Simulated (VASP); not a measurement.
# TiAg (P4/nmm) in VASP: single point with r2SCAN

Aim: the single point of TiAg with r2SCAN.

Everything below comes from runs of VASP 6.6.1. Logs are shortened: lines on timing, memory, paths and dates and some standing lists are left out, and cuts for length are marked.

## Step 1: The cell of the first run

Symmetry: P4/nmm, No. 129, tetragonal system. The conventional cell has a = 2.904 Å, b = 2.904 Å, c = 8.133 Å, α = 90.00°, β = 90.00°, γ = 90.00°. Ti (site symmetry 4mm) has 8 Ti at 2.79 to 2.90 Å and 4 Ag at 2.93 Å within 3.7 Å. Within 3.8 Å of Ag (site symmetry 4mm) lie 8 Ag at 2.90 to 2.91 Å and 4 Ti at 2.93 Å.

## Step 2: Single point, r2SCAN

POSCAR

```
TiAg
1.0
    2.9038120000      0.0000000000      0.0000000000
    0.0000000000      2.9038120000      0.0000000000
    0.0000000000      0.0000000000      8.1327030000
Ti Ag
2 2
Direct
    0.0000000000      0.5000000000      0.8834880000
    0.5000000000      0.0000000000      0.1165120000
    0.0000000000      0.5000000000      0.3732510000
    0.5000000000      0.0000000000      0.6267490000
```

INCAR.step1

```
SYSTEM = TiAg
PREC = Accurate ; ENCUT = 520
ISMEAR = -1 ; SIGMA = 0.1
LREAL = .FALSE. ; LASPH = .TRUE.
NELM = 60 ; NBANDS = 31
GGA = PE ; ALGO = Normal
EDIFF = 1E-4 ; LWAVE = .TRUE.
LCHARG = .FALSE.
```

INCAR.step2

```
SYSTEM = TiAg
PREC = Accurate ; ENCUT = 520
EDIFF = 1E-7 ; ISMEAR = -1
SIGMA = 0.1 ; LREAL = .FALSE.
LASPH = .TRUE. ; NELM = 60
ALGO = Normal ; ISIF = 2
LWAVE = .FALSE. ; LCHARG = .FALSE.
METAGGA = R2SCAN ; LMIXTAU = .TRUE.
NBANDS = 31 ; ISTART = 1
```

KPOINTS

```
Automatic mesh
0
G
  7 7 3
  0 0 0
```

Potentials or basis: VASP PAW PBE potentials, release 64 (Ti_sv, Ag).

On the command line:

```sh
cat potpaw_PBE.64/Ti_sv/POTCAR potpaw_PBE.64/Ag/POTCAR > POTCAR
cp INCAR.step1 INCAR
mpirun -np 1 vasp_std > vasp.out
cp INCAR.step2 INCAR
mpirun -np 1 vasp_std > vasp.out
```

OUTCAR:

```text
SYSTEM = TiAg
   PREC = Accurate
   ENCUT = 520
   EDIFF = 1E-7
   ISMEAR = -1
   LREAL = .FALSE.
   LASPH = .TRUE.
   NELM = 60
   ISIF = 2
   METAGGA = R2SCAN
   ISTART = 1

 ion  position               nearest neighbor table
   1  0.000  0.500  0.883-   2 2.79   2 2.79   2 2.79   2 2.79   4 2.93   4 2.93   4 2.93   4 2.93

   2  0.500  0.000  0.117-   1 2.79   1 2.79   1 2.79   1 2.79   3 2.93   3 2.93   3 2.93   3 2.93

   3  0.000  0.500  0.373-   4 2.91   4 2.91   4 2.91   4 2.91   2 2.93   2 2.93   2 2.93   2 2.93

   4  0.500  0.000  0.627-   3 2.91   3 2.91   3 2.91   3 2.91   1 2.93   1 2.93   1 2.93   1 2.93

  LATTYP: Found a simple tetragonal cell.
 ALAT       =     2.9038120000
 C/A-ratio  =     2.8006988744

  Lattice vectors:

 A1 = (   2.9038120000,   0.0000000000,   0.0000000000)
 A2 = (   0.0000000000,   2.9038120000,   0.0000000000)
 A3 = (   0.0000000000,   0.0000000000,   8.1327030000)

Analysis of symmetry for initial positions (statically):
=====================================================================
 Subroutine PRICEL returns:
 Original cell was already a primitive cell.

 Routine SETGRP: Setting up the symmetry group for a
 simple tetragonal supercell.

 Subroutine GETGRP returns: Found 16 space group operations
 (whereof  8 operations were pure point group operations)
 out of a pool of 16 trial point group operations.

The static configuration has the point symmetry D_2d.
 The point group associated with its full space group is D_4h.

Analysis of symmetry for dynamics (positions and initial velocities):
=====================================================================
 Subroutine PRICEL returns:
 Original cell was already a primitive cell.

 Routine SETGRP: Setting up the symmetry group for a
 simple tetragonal supercell.

 Subroutine GETGRP returns: Found 16 space group operations
 (whereof  8 operations were pure point group operations)
 out of a pool of 16 trial point group operations.

The dynamic configuration has the point symmetry D_2d.
 The point group associated with its full space group is D_4h.

 Subroutine INISYM returns: Found 16 space group operations
 (whereof  8 operations are pure point group operations),
 and found     1 'primitive' translations

----------------------------------------------------------------------------------------

[... 89 lines left out ...]
   ENCUT  =  520.0 eV  38.22 Ry    6.18 a.u.   5.40  5.40 15.12*2*pi/ulx,y,z
   NELM   =     60;   NELMIN=  2; NELMDL=  0     # of ELM steps
   EDIFF  = 0.1E-06   stopping-criterion for ELM
   LREAL  =      F    real-space projection
   EDIFFG = 0.1E-05   stopping-criterion for IOM
   NSW    =      0    number of steps for IOM
   IBRION =     -1    ionic relax: 0-MD 1-quasi-New 2-CG
   NFREE  =      0    steps in history (QN), initial steepest desc. (CG)
   ISIF   =      2    stress and relaxation
   ISYM   =      2    0-nonsym 1-usesym 2-fastsym
   POTIM  = 0.5000    time-step for ionic-motion
   TEBEG  =    0.0;   TEEND  =   0.0 temperature during run
   PSTRESS=    0.0 pullay stress
   NELECT =      46.0000    total number of electrons
   NUPDOWN=      -1.0000    fix difference up-down
   EMIN   =  10.00;   EMAX   =-10.00  energy-range for DOS
   EFERMI =   0.00;   METHOD = LEGACY
   ISMEAR =    -1;   SIGMA  =   0.10  broadening in eV -4-tet -1-fermi 0-gaus
   EFERMI_NEDOS =   21; number of points for ismear=-14 and -15
   IALGO  =     38    algorithm
   IMIX   =      4    mixing-type and parameters
     AMIX     =   0.40;   BMIX     =  1.00
     AMIX_MAG =   1.60;   BMIX_MAG =  1.00
  volume/ion in A,a.u.               =      17.14       115.69
  Fermi-wavevector in a.u.,A,eV,Ry     =   1.433079  2.708127 27.942496  2.053715
  Thomas-Fermi vector in A             =   2.552636
   LORBIT       =      0    0 simple, 1 ext, 2 COOP (PROOUT), +10 PAW based schemes
   METAGGA = R2SCAN    functional components
   LHFCALC =     F    Hartree Fock is set to
   AEXX    =    0.0000 exact exchange contribution
   IVDW    =     0    specifies the selected vdW correction
   LEPSILON=     F    determine dielectric tensor
   LRPA    =     F    only Hartree local field effects (RPA)
 non-spin polarized calculation
  energy-cutoff  :      520.00
  volume of cell :       68.58
 maximum number of plane-waves:      1866
 NGX is ok and might be reduce to    24
   NGX = 11   NGY = 11   NGZ = 31

 number of electron      46.0000010 magnetization

 Free energy of the ion-electron system (eV)
  ---------------------------------------------------
  ext. energy  EPLUGINS =         0.00000000
  ---------------------------------------------------
  free energy    TOTEN  =       -68.90530405 eV

  energy without entropy =      -68.84421882  energy(sigma->0) =      -68.87476143

 E-fermi :   8.6208     XC(G=0): -12.7426

 val. band max:        8.6125857731   @ k =   0.2857   0.2857   0.0000
 cond. band min:       8.7107493246   @ k =   0.2857   0.0000   0.0000
 fundamental gap:      0.0981635515
 Fermi energy:         8.6208285557

 k-point     1 :       0.0000    0.0000    0.0000
  band No.  band energies     occupation
      1     -50.7316      2.00000
      2     -50.6002      2.00000
      3     -26.0800      2.00000
      4     -25.7710      2.00000
      5     -25.7710      2.00000
      6     -25.6730      2.00000
[... 669 lines left out ...]
     30      13.0090      0.00000
     31      13.0124      0.00000

------------------------ aborting loop because EDIFF is reached ----------------------------------------

  FORCE on cell =-STRESS in cart. coord.  units (eV):
  Direction    XX          YY          ZZ          XY          YZ          ZX
  --------------------------------------------------------------------------------------
  -------------------------------------------------------------------------------------
  Total       -0.1536105     -0.1536105      0.3665583      0.0000000      0.0000000      0.0000000
  in kB       -3.5888844     -3.5888844      8.5640993      0.0000000      0.0000000      0.0000000
  external PRESSURE =       0.4621102 kB  Pullay stress =       0.0000000 kB

 VOLUME and BASIS-vectors are now :
 -----------------------------------------------------------------------------
  energy-cutoff  :      520.00
  volume of cell :       68.58
      direct lattice vectors                 reciprocal lattice vectors
     2.903812000  0.000000000  0.000000000     0.344374911  0.000000000  0.000000000
     0.000000000  2.903812000  0.000000000     0.000000000  0.344374911  0.000000000
     0.000000000  0.000000000  8.132703000     0.000000000  0.000000000  0.122960349

 POSITION                                       TOTAL-FORCE (eV/Angst)
 -----------------------------------------------------------------------------------
      0.00000      1.45191      7.18515        -0.000000     -0.000000      0.075741
      1.45191      0.00000      0.94756         0.000000     -0.000000     -0.075741
      0.00000      1.45191      3.03554         0.000000      0.000000     -0.026998
      1.45191      0.00000      5.09716        -0.000000     -0.000000      0.026998
 -----------------------------------------------------------------------------------
    total drift:                                0.000000      0.000000      0.000000

  FREE ENERGIE OF THE ION-ELECTRON SYSTEM (eV)
  ---------------------------------------------------
  free  energy   TOTEN  =       -68.9053040540 eV

  energy  without entropy=      -68.8442188152  energy(sigma->0) =      -68.87476143
```

OUTCAR.step1:

```text
SYSTEM = TiAg
   PREC = Accurate
   ENCUT = 520
   ISMEAR = -1
   LREAL = .FALSE.
   LASPH = .TRUE.
   NELM = 60
[... 906 lines left out ...]
      1.45191      0.00000      0.94756         0.000000      0.000000     -0.125323
      0.00000      1.45191      3.03554         0.000000      0.000000     -0.089942
      1.45191      0.00000      5.09716        -0.000000      0.000000      0.089942
 -----------------------------------------------------------------------------------
    total drift:                                0.000000      0.000000      0.000000

  FREE ENERGIE OF THE ION-ELECTRON SYSTEM (eV)
  ---------------------------------------------------
  free  energy   TOTEN  =       -21.4168017639 eV

  energy  without entropy=      -21.3464881922  energy(sigma->0) =      -21.38164498
```

Wall time 76 s (1 thread of Intel Xeon 6975P-C (Granite Rapids), shared host); peak memory 0.2 GiB.

Results:

| Quantity | Value |
| --- | --- |
| Free energy | -68.9053 eV |
| Pressure | 0.0 GPa |
| Largest force | 0.076 eV/Å |
| Band gap on the k mesh | zero (band 23 reaches 9.63 eV, above the bottom of band 24 at 8.59 eV) |

Forces on the atoms (eV/Å):
```
Ti   0.000  0.000  0.076
Ti   0.000  0.000 -0.076
Ag   0.000  0.000 -0.027
Ag   0.000  0.000  0.027
```

Levels at points of the mesh, in eV from the Fermi level:
| k point | band 19 | band 20 | band 21 | band 22 | band 23 | band 24 | band 25 | band 26 | band 27 | band 28 |
| --- | --- | --- | --- | --- | --- | --- | --- | --- | --- | --- |
| (0.00, 0.00, 0.00) | -4.14 | -3.93 | -3.83 | -1.56 | -1.08 | 0.23 | 1.26 | 1.26 | 1.67 | 2.60 |

Caveat: the PAW data sets were made with another functional, which shifts forces and pressure a little.
